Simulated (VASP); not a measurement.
# TiO2 (Anatase): the relaxed cell at several levels, part 4 of 4

How close do the usual functionals, with and without dispersion, come to the cell of TiO2 (Anatase)? The start is a cell from a database of measured crystal structures.

VASP 6.6.1, plane waves and PAW; the level of theory is named at each step.

So far. Step 7 (Relaxation with r2SCAN + rVV10): It ends at 11.37 Å³/atom, +0.2 % from the start, with 0.02 GPa left. The conventional cell has a = 3.784 and c = 9.532 Å. Against plain r2SCAN, the dispersion term moves a by -0.1 % and c by -0.6 %. Step 8 (Relaxation with BLYP + D3(BJ)): It ends at 11.51 Å³/atom, +1.4 % from the start, with -0.01 GPa left. The conventional cell has a = 3.797 and c = 9.585 Å.

**9. Relaxation with optB88-vdW**

This step: optB88-vdW; plane waves and PAW (Ti_sv, O) (VASP 6.6.1).

optB88-vdW pairs nonlocal correlation with a B88-type exchange refitted to the binding of molecular dimers.

INCAR

```
SYSTEM = TiO2
PREC = Accurate
ENCUT = 560
EDIFF = 1E-06
NELM = 100
ISMEAR = -1
SIGMA = 0.05
LREAL = .FALSE.
ALGO = Normal
GGA = BO
AGGAC = 0
LUSE_VDW = .TRUE.
PARAM1 = 0.1833333333
PARAM2 = 0.22
LASPH = .TRUE.
NBANDS = 30
LORBIT = 11
LWAVE = .FALSE.
LCHARG = .FALSE.
KPAR = 4
IBRION = 2
NSW = 60
ISIF = 3
EDIFFG = -0.01
```

POSCAR

```
TiO2
1.0
   -1.8921000000      1.8921000000      4.7573000000
    1.8921000000     -1.8921000000      4.7573000000
    1.8921000000      1.8921000000     -4.7573000000
Ti O
2 4
Direct
    0.0000000000      0.0000000000      0.0000000000
    0.7500000000      0.2500000000      0.5000000000
    0.2081000000      0.2081000000      0.0000000000
    0.9581000000      0.4581000000      0.5000000000
    0.5419000000      0.0419000000      0.5000000000
    0.7919000000      0.7919000000      0.0000000000
```

KPOINTS

```
Automatic mesh
0
Gamma
7 7 7
0 0 0
```

Potentials, in the order of the species: Ti_sv and O (PBE family, release 64).

Command:

```bash
> mpirun -np 4 vasp_std
```

Output:

```text
[banner, memory and clock lines left out]
running    4 mpi-ranks, on    1 nodes
[...]
[... a notice as in an earlier step ...]

 [... a notice as in an earlier step ...]

 LDA part: xc-table for (Slater+PW92), standard interpolation
 POSCAR, INCAR and KPOINTS ok, starting setup
[...]
entering main loop
       N       E                     dE             d eps       ncg     rms          rms(c)
DAV:   1     0.710830565311E+03    0.71083E+03   -0.25862E+04  2400   0.197E+03
DAV:   2     0.546886961525E+02   -0.65614E+03   -0.62382E+03  2676   0.565E+02
DAV:   3    -0.548478343659E+02   -0.10954E+03   -0.10698E+03  3470   0.211E+02
DAV:   4    -0.598732883367E+02   -0.50255E+01   -0.50198E+01  3518   0.461E+01
[...]
DAV:  13    -0.420563456331E+02    0.46742E-04   -0.21195E-04  3072   0.982E-02    0.108E-02
DAV:  14    -0.420563481467E+02   -0.25136E-05   -0.10546E-05  2596   0.262E-02    0.768E-03
DAV:  15    -0.420563479777E+02    0.16905E-06   -0.28772E-06  2060   0.181E-02
   1 F= -.42056348E+02 E0= -.42056348E+02  d E =-.420563E+02
[... from here on, the cycles between the ionic steps are left out ...]
   2 F= -.42041510E+02 E0= -.42041510E+02  d E =0.148375E-01
   3 F= -.42074731E+02 E0= -.42074731E+02  d E =-.183828E-01
   4 F= -.42074727E+02 E0= -.42074727E+02  d E =-.183791E-01
   5 F= -.42074761E+02 E0= -.42074761E+02  d E =-.336257E-04
 trial-energy change:   -0.000034  1 .order   -0.000033   -0.000045   -0.000021
 step:   1.6364(harm=  1.6364)  dis= 0.00121  next Energy=   -42.074768 (dE=-0.414E-04)
 reached required accuracy - stopping structural energy minimisation
```

Run time: 6.8 min. Hardware: 4 MPI ranks of Intel Xeon 6975P-C (Granite Rapids), shared host; peak memory 2.7 GiB.

Parts of OUTCAR (step 9):

```text
  Total        0.0159338      0.0159338      0.0575923      0.0000000      0.0000000      0.0000000
  in kB        0.3678484      0.3678484      1.3295792      0.0000000      0.0000000      0.0000000
  external PRESSURE =       0.6884254 kB  Pullay stress =       0.0000000 kB

 POSITION                                       TOTAL-FORCE (eV/Angst)
 -----------------------------------------------------------------------------------
      1.90274      1.90274      4.79227         0.000000      0.000000      0.000000
      0.00000      1.90274      2.39614         0.000000      0.000000      0.000000
      0.00000      0.00000      1.99740         0.000000     -0.000000     -0.005491
      0.00000      1.90274      4.39354        -0.000000      0.000000     -0.005491
      0.00000      1.90274      0.39874        -0.000000      0.000000      0.005491
      0.00000      0.00000      7.58715         0.000000     -0.000000      0.005491
 -----------------------------------------------------------------------------------
    total drift:                               -0.000000     -0.000000      0.000000

  FREE ENERGIE OF THE ION-ELECTRON SYSTEM (eV)
  ---------------------------------------------------
  free  energy   TOTEN  =       -42.0747606925 eV

  energy  without entropy=      -42.0747606924  energy(sigma->0) =      -42.07476069

[... 2 parts as in an earlier step ...]

[... 2 further parts left out ...]
[key lines of the parts left out:]
E-fermi :   4.0193
```

It ends at 11.57 Å³/atom, +1.9 % from the start, with 0.07 GPa left. The conventional cell has a = 3.805 and c = 9.585 Å.

**10. The cells as a table**

This step: relaxed cells at several levels; plane waves and PAW (VASP 6.6.1).

This step runs nothing: it gathers the runs above.

Lengths are those of the conventional cell; cost is the wall time of each run, as given at its step, times its ranks, without the set-up around it. Results by level, by row:

```
         level  volume (Å³/atom)  change from the start (%)  a (Å)  c (Å)  cost (core minutes)
           LDA             11.07                       -2.5  3.747  9.461                 5.47
        PBEsol             11.35                       -0.1  3.773  9.564                 5.73
           PBE              11.7                        3.1  3.803  9.712                 10.2
        r2SCAN             11.45                        0.9  3.786  9.586                 24.9
  PBE + D3(BJ)             11.46                          1  3.793  9.565                  5.2
r2SCAN + rVV10             11.37                        0.2  3.784  9.532                 47.7
 BLYP + D3(BJ)             11.51                        1.4  3.797  9.585                 7.73
    optB88-vdW             11.57                        1.9  3.805  9.585                   27
```

**11. Summary of results**

| Item | Value |
| --- | --- |
| volume, LDA | 11.07 Å³/atom |
| volume, PBEsol | 11.35 Å³/atom |
| volume, PBE | 11.70 Å³/atom |
| volume, r2SCAN | 11.45 Å³/atom |
| volume, PBE + D3(BJ) | 11.46 Å³/atom |
| volume, r2SCAN + rVV10 | 11.37 Å³/atom |
| volume, BLYP + D3(BJ) | 11.51 Å³/atom |
| volume, optB88-vdW | 11.57 Å³/atom |

**Reading.** For TiO2 (Anatase) the levels give volumes between 11.07 Å³/atom (LDA) and 11.70 Å³/atom (PBE), a spread of 5.7 %, while the cost of the finished runs spans a factor of 9.2. Within 1 % of experiment on every length: LDA, PBEsol, r2SCAN, PBE + D3(BJ), r2SCAN + rVV10, BLYP + D3(BJ) and optB88-vdW. The nearest, r2SCAN + rVV10, took 9.2 times the core time of PBE + D3(BJ) and lowers the largest miss from 0.66 to 0.32 %. Thermal and zero-point expansion, often some tenths of a per cent in length, bear on this order: with the measured lengths lowered by an assumed 0.4 % the nearest becomes LDA. The costs hold the number of ionic steps as well as the price of the functional. The closing table has room for seven levels; optB88-vdW stands in the table of levels alone. Adding D3(BJ) to PBE changes the volume by -2.0 % (a by -0.3 % and c by -1.5 %). Adding rVV10 to r2SCAN changes the volume by -0.7 % (a by -0.1 % and c by -0.6 %). Within 0.02 Å all end in space group I4_1/amd; the runs can't lower the symmetry of the start. Each is a single relaxation on the plane waves of the start cell, so larger changes of volume carry a basis-set error that was not tested here.

Comparison with the measured values:

| quantity | measured | LDA | PBEsol | PBE | r2SCAN | PBE + D3(BJ) | r2SCAN + rVV10 | BLYP + D3(BJ) |
| --- | --- | --- | --- | --- | --- | --- | --- | --- |
| lattice constant a (Å) | 3.782 | 3.747 (-0.9 %) | 3.773 (-0.2 %) | 3.803 (+0.5 %) | 3.786 (+0.1 %) | 3.793 (+0.3 %) | 3.784 (+0.0 %) | 3.797 (+0.4 %) |
| lattice constant c (Å) | 9.502 | 9.461 (-0.4 %) | 9.564 (+0.7 %) | 9.712 (+2.2 %) | 9.586 (+0.9 %) | 9.565 (+0.7 %) | 9.532 (+0.3 %) | 9.585 (+0.9 %) |

Measured values from pmc:7952686 (2021).

**Verdict.** For the lattice constant a, of the levels listed nearest comes r2SCAN + rVV10 (+0.0 %, good agreement) and farthest LDA (-0.9 %, fair agreement). For the lattice constant c, of the levels listed nearest comes r2SCAN + rVV10 (+0.3 %, good agreement) and farthest PBE (+2.2 %, a clear miss). The grades are ours: good and fair within 0.7 and 1.5 % for the lattice constant a and 0.8 and 2 % for the lattice constant c. For lattice constants the calculation has a static lattice, without zero-point motion or thermal expansion.

[Lines on the potential files, build, host, timing and source positions are cut from VASP's logs without a mark.]

[Logs are printed without paths, hosts, clocks, repeated set-up lines and the standing remarks that a program may print on its own settings, such as how far it seeks lower states.]

[Hosts, paths, dates, database ids (printed as entryN), source tags and the programs' standing remarks are cut or masked in the printed files.]

[A measured line is paired with the nearest computed mode of its activity, which favours agreement.]

[In band tables of VASP the shares of atoms and orbitals are scaled to a sum of 1 inside the atoms' spheres.]
